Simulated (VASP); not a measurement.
# Pb3SO6 (P2_1/m) in VASP: electric field gradients with r2SCAN

Aim: the electric field gradients of Pb3SO6 with r2SCAN.

Everything below comes from runs of VASP 6.6.1. Logs are shortened: lines on timing, memory, paths and dates and some standing lists are left out, and cuts for length are marked.

### Step 1. The cell of the first run

Symmetry: P2_1/m, No. 11, monoclinic system. The conventional cell has a = 7.182 Å, b = 5.785 Å, c = 8.053 Å, α = 90.00°, β = 102.40°, γ = 90.00°. Pb (site symmetry m) has 5 O at 2.21 to 2.76 Å within 2.9 Å. Pb (site symmetry m) has 9 O at 2.30 to 3.14 Å within 3.2 Å. Pb (site symmetry m) has 7 O at 2.38 to 3.11 Å within 3.2 Å. S (site symmetry m) has 4 O at 1.48 to 1.52 Å within 2.0 Å. O (site symmetry m) has 1 S at 1.48 Å within 2.0 Å. O (site symmetry 1) has 1 S at 1.50 Å within 2.0 Å. O (site symmetry 1) has 4 Pb at 2.21 to 2.44 Å and 3 O at 2.88 to 2.90 Å within 2.9 Å. O (site symmetry m) has 1 S at 1.52 Å within 2.0 Å.

### Step 2. Electric field gradients, r2SCAN

POSCAR reads:

```
Pb3SO6
1.0
    7.1816000000      0.0000000000      0.0000000000
    0.0000000000      5.7848000000      0.0000000000
   -1.7285342900      0.0000000000      7.8650973960
Pb S O
6 2 12
Direct
    0.6016466952      0.2500000000      0.4150227159
    0.3983533048      0.7500000000      0.5849772841
    0.2294724416      0.2500000000      0.8500260952
    0.7705275584      0.7500000000      0.1499739048
    0.0822194614      0.2500000000      0.3742683584
    0.9177805386      0.7500000000      0.6257316416
    0.7083638290      0.2500000000      0.8597698519
    0.2916361710      0.7500000000      0.1402301481
    0.8436023989      0.2500000000      0.0269495359
    0.1563976011      0.7500000000      0.9730504641
    0.5823827048      0.4594759270      0.8400406348
    0.4176172952      0.9594759270      0.1599593652
    0.4176172952      0.5405240730      0.1599593652
    0.5823827048      0.0405240729      0.8400406348
    0.8208103486     -0.0006253340      0.3779065873
    0.1791896514      0.4993746660      0.6220934127
    0.1791896514      1.0006253340      0.6220934127
    0.8208103486      0.5006253340      0.3779065873
    0.8216251150      0.2500000000      0.7209910702
    0.1783748850      0.7500000000      0.2790089298
```

INCAR.step1 reads:

```
PREC = Accurate
ENCUT = 520
ISMEAR = -1
SIGMA = 0.02
LREAL = Auto
LASPH = T
NELM = 100
NBANDS = 100
GGA = PE
ALGO = Normal
EDIFF = 1E-4
LWAVE = T
LCHARG = F
```

INCAR.step2 reads:

```
PREC = Accurate
ENCUT = 520
EDIFF = 1E-8
ISMEAR = -1
SIGMA = 0.02
LREAL = Auto
LASPH = T
NELM = 100
ALGO = Normal
ISIF = 2
LWAVE = F
LCHARG = F
METAGGA = R2SCAN
LMIXTAU = T
LEFG = T
NBANDS = 100
ISTART = 1
```

KPOINTS reads:

```
Automatic mesh
0
Gamma
  3 4 3
```

Potentials or basis: VASP PAW PBE potentials, release 64 (Pb_d, S, O).

Started as:

```bash
> cat potpaw_PBE.64/Pb_d/POTCAR potpaw_PBE.64/S/POTCAR potpaw_PBE.64/O/POTCAR > POTCAR
> cp INCAR.step1 INCAR
> mpirun -np 1 vasp_std > vasp.out
> cp INCAR.step2 INCAR
> mpirun -np 1 vasp_std > vasp.out
```

OUTCAR:

```text
PREC = Accurate
   ENCUT = 520
   EDIFF = 1E-8
   ISMEAR = -1
   LREAL = Auto
   LASPH = T
   NELM = 100
   ISIF = 2
   METAGGA = R2SCAN
   ISTART = 1

 ion  position               nearest neighbor table
   1  0.602  0.250  0.415-  15 2.21  18 2.21  19 2.63  13 2.76  12 2.76   5 3.54   2 3.64   2 3.64
                             5 3.67   6 3.84   6 3.84   4 3.94   4 3.94
   2  0.398  0.750  0.585-  16 2.21  17 2.21  20 2.63  14 2.76  11 2.76   6 3.54   1 3.64   1 3.64
                             6 3.67   5 3.84   5 3.84   3 3.94   3 3.94
   3  0.229  0.250  0.850-  16 2.30  17 2.30  11 2.83  14 2.83  19 2.89   7 3.42   5 3.75   6 3.86
                             6 3.86   2 3.94   2 3.94
   4  0.771  0.750  0.150-  15 2.30  18 2.30  12 2.83  13 2.83  20 2.89   8 3.42   6 3.75   5 3.86
                             5 3.86   1 3.94   1 3.94
   5  0.082  0.250  0.374-  15 2.38  18 2.38  17 2.44  16 2.44   9 2.95   1 3.54   1 3.67   3 3.75
                             2 3.84   2 3.84   6 3.86   6 3.86   4 3.86   4 3.86
   6  0.918  0.750  0.626-  16 2.38  17 2.38  15 2.44  18 2.44  10 2.95   2 3.54   2 3.67   4 3.75
                             1 3.84   1 3.84   5 3.86   5 3.86   3 3.86   3 3.86
   7  0.708  0.250  0.860-   9 1.48  11 1.50  14 1.50  19 1.52   3 3.42
   8  0.292  0.750  0.140-  10 1.48  12 1.50  13 1.50  20 1.52   4 3.42
   9  0.844  0.250  0.027-   7 1.48   5 2.95
  10  0.156  0.750  0.973-   8 1.48   6 2.95
  11  0.582  0.459  0.840-   7 1.50   2 2.76   3 2.83
  12  0.418  0.959  0.160-   8 1.50   1 2.76   4 2.83
  13  0.418  0.541  0.160-   8 1.50   1 2.76   4 2.83
  14  0.582  0.041  0.840-   7 1.50   2 2.76   3 2.83
  15  0.821  0.999  0.378-   1 2.21   4 2.30   5 2.38   6 2.44
  16  0.179  0.499  0.622-   2 2.21   3 2.30   6 2.38   5 2.44
  17  0.179  0.001  0.622-   2 2.21   3 2.30   6 2.38   5 2.44
  18  0.821  0.501  0.378-   1 2.21   4 2.30   5 2.38   6 2.44
  19  0.822  0.250  0.721-   7 1.52   1 2.63   3 2.89
  20  0.178  0.750  0.279-   8 1.52   2 2.63   4 2.89

  LATTYP: Found a simple monoclinic cell.
 ALAT       =     7.1816000000
 B/A-ratio  =     0.8055029520
 C/A-ratio  =     1.1213100145
 COS(beta)  =    -0.2146500956

  Lattice vectors:

 A1 = (   7.1816000000,   0.0000000000,   0.0000000000)
 A2 = (   0.0000000000,   5.7848000000,   0.0000000000)
 A3 = (  -1.7285342900,   0.0000000000,   7.8650973960)

Analysis of symmetry for initial positions (statically):
=====================================================================
 Subroutine PRICEL returns:
 Original cell was already a primitive cell.

 Routine SETGRP: Setting up the symmetry group for a
[... 1694 lines left out ...]
  -------------------------------------------------------------------------------------
  Total       -3.7890157     -2.8897592     -2.1893411      0.0000000      0.0000000     -0.5088711
  in kB      -18.5790420    -14.1696318    -10.7352052      0.0000000      0.0000000     -2.4951964
  external PRESSURE =     -14.4946263 kB  Pullay stress =       0.0000000 kB

 VOLUME and BASIS-vectors are now :
 -----------------------------------------------------------------------------
  energy-cutoff  :      520.00
  volume of cell :      326.75
      direct lattice vectors                 reciprocal lattice vectors
     7.181600000  0.000000000  0.000000000     0.139244737  0.000000000  0.030602202
     0.000000000  5.784800000  0.000000000     0.000000000  0.172866823  0.000000000
    -1.728534290  0.000000000  7.865097396     0.000000000  0.000000000  0.127144007

 POSITION                                       TOTAL-FORCE (eV/Angst)
 -----------------------------------------------------------------------------------
      3.60340      1.44620      3.26419         0.237541     -0.000000     -0.050681
      1.84966      4.33860      4.60090        -0.237541     -0.000000      0.050681
      0.17868      1.44620      6.68554        -0.000905     -0.000000     -0.170586
      5.27439      4.33860      1.17956         0.000905     -0.000000      0.170586
     -0.05647      1.44620      2.94366        -0.170250     -0.000000      0.085852
      5.50953      4.33860      4.92144         0.170250     -0.000000     -0.085852
[... 12 lines left out ...]
      4.65433      1.44620      5.67066        -0.505962     -0.000000      0.490166
      0.79874      4.33860      2.19443         0.505962     -0.000000     -0.490166
 -----------------------------------------------------------------------------------
    total drift:                               -0.000000      0.000001     -0.000000

  FREE ENERGIE OF THE ION-ELECTRON SYSTEM (eV)
  ---------------------------------------------------
  free  energy   TOTEN  =      -454.8523146322 eV

  energy  without entropy=     -454.8523146322  energy(sigma->0) =     -454.85231463

 Electric field gradients (V/A^2)
---------------------------------------------------------------------
 ion       V_xx      V_yy      V_zz      V_xy      V_xz      V_yz
---------------------------------------------------------------------
   1    -535.440   -18.627   554.068     0.000   243.278    -0.000
   2    -535.440   -18.627   554.068     0.000   243.278     0.000
   3     432.835   -17.749  -415.086     0.000    70.274     0.000
   4     432.835   -17.749  -415.086    -0.000    70.274    -0.000
   5    -152.416   113.024    39.392    -0.000   136.696    -0.000
   6    -152.416   113.024    39.392    -0.000   136.696     0.000
[... 12 lines left out ...]
  19      35.519   -79.920    44.401    -0.000   -95.740     0.000
  20      35.519   -79.920    44.401     0.000   -95.740    -0.000
---------------------------------------------------------------------

 Electric field gradients after diagonalization (V/A^2)
 (convention: |V_zz| > |V_xx| > |V_yy|)
----------------------------------------------------------------------
 ion       V_xx      V_yy      V_zz     asymmetry (V_yy - V_xx)/ V_zz
----------------------------------------------------------------------
   1    -587.294   -18.627   605.922       0.939
   2    -587.294   -18.627   605.922       0.939
   3    -420.871   -17.749   438.620       0.919
   4    -420.871   -17.749   438.620       0.919
   5     113.024   110.471  -223.495       0.011
   6     113.024   110.471  -223.495       0.011
[... 12 lines left out ...]
  19     -79.920   -55.883   135.803       0.177
  20     -79.920   -55.883   135.803       0.177
----------------------------------------------------------------------

           NMR quadrupolar parameters

 Cq : quadrupolar parameter    Cq=e*Q*V_zz/h
 eta: asymmetry parameters     (V_yy - V_xx)/ V_zz
 Q  : nuclear electric quadrupole moment in mb (millibarn)
----------------------------------------------------------------------
 ion       Cq(MHz)       eta       Q (mb)
----------------------------------------------------------------------
   1       1.465       0.939       1.000
   2       1.465       0.939       1.000
   3       1.061       0.919       1.000
   4       1.061       0.919       1.000
   5      -0.540       0.011       1.000
   6      -0.540       0.011       1.000
[... 12 lines left out ...]
  19       0.328       0.177       1.000
  20       0.328       0.177       1.000
----------------------------------------------------------------------
```

Run time: 28 min. Hardware: 1 thread of Intel Xeon 6975P-C (Granite Rapids), shared host; peak memory 0.6 GiB.

What came out:

```
Free energy                             : -454.8523 eV
Pressure                                : -1.4 GPa
Largest force                           : 0.843 eV/Å
Band gap on the k mesh                  : 3.28 eV (least direct gap 3.35 eV)
Largest electric field gradient by atom : Pb +605.9, +438.6, -223.5 (each value once); S -14.4; O +136.6, +138.4, +25.9, +135.8 (each value once) V/Å²
```

Forces on the atoms (eV/Å):
```
Pb   0.238  0.000 -0.051
Pb  -0.238  0.000  0.051
Pb  -0.001  0.000 -0.171
Pb   0.001  0.000  0.171
Pb  -0.170  0.000  0.086
Pb   0.170  0.000 -0.086
S   -0.020  0.000  0.078
S    0.020  0.000 -0.078
O   -0.425  0.000 -0.728
O    0.425  0.000  0.728
O    0.434 -0.675  0.039
O   -0.434 -0.675 -0.039
O   -0.434  0.675 -0.039
O    0.434  0.675  0.039
O   -0.021  0.056  0.009
O    0.021  0.056 -0.009
O    0.021 -0.056 -0.009
O   -0.021 -0.056  0.009
O   -0.506  0.000  0.490
O    0.506  0.000 -0.490
```

Stress tensor (GPa, compression positive):
```
-1.86  0.00 -0.25
 0.00 -1.42  0.00
-0.25  0.00 -1.07
```

Levels at points of the mesh, in eV from the valence-band top:
| k point | band 80 | band 81 | band 82 | band 83 | band 84 | band 85 | band 86 | band 87 | band 88 | band 89 |
| --- | --- | --- | --- | --- | --- | --- | --- | --- | --- | --- |
| (0.00, 0.00, 0.00) | -0.91 | -0.88 | -0.70 | -0.68 | -0.06 | 3.39 | 3.52 | 3.76 | 4.42 | 4.45 |
| (0.00, 0.50, 0.00) | -1.33 | -0.67 | -0.67 | -0.12 | -0.12 | 4.01 | 4.01 | 4.31 | 4.31 | 4.87 |

Electric field gradients, principal values (V/Å²):
| atom | least | middle | greatest (by size) |
| --- | --- | --- | --- |
| 1 Pb | -18.627 | -587.294 | 605.922 |
| 2 Pb | -18.627 | -587.294 | 605.922 |
| 3 Pb | -17.749 | -420.871 | 438.620 |
| 4 Pb | -17.749 | -420.871 | 438.620 |
| 5 Pb | 110.471 | 113.024 | -223.495 |
| 6 Pb | 110.471 | 113.024 | -223.495 |
| 7 S | 3.635 | 10.779 | -14.414 |
| 8 S | 3.635 | 10.779 | -14.414 |
| 9 O | -64.260 | -72.379 | 136.639 |
| 10 O | -64.260 | -72.379 | 136.639 |
| 11 O | -66.868 | -71.581 | 138.449 |
| 12 O | -66.868 | -71.581 | 138.449 |
| 13 O | -66.868 | -71.581 | 138.449 |
| 14 O | -66.868 | -71.581 | 138.449 |
| 15 O | -9.287 | -16.575 | 25.863 |
| 16 O | -9.287 | -16.575 | 25.863 |
| 17 O | -9.287 | -16.575 | 25.863 |
| 18 O | -9.287 | -16.575 | 25.863 |
| 19 O | -55.883 | -79.920 | 135.803 |
| 20 O | -55.883 | -79.920 | 135.803 |

Caveat: without QUAD_EFG the Cq values of the log hold for a quadrupole moment of 1 mb, not for the nuclei; the PAW data sets were made with another functional, which shifts forces and pressure a little; spin-orbit coupling is left out, which moves the levels of the heavy elements; an odd mesh through Γ misses points on the zone boundary, where band edges can lie.
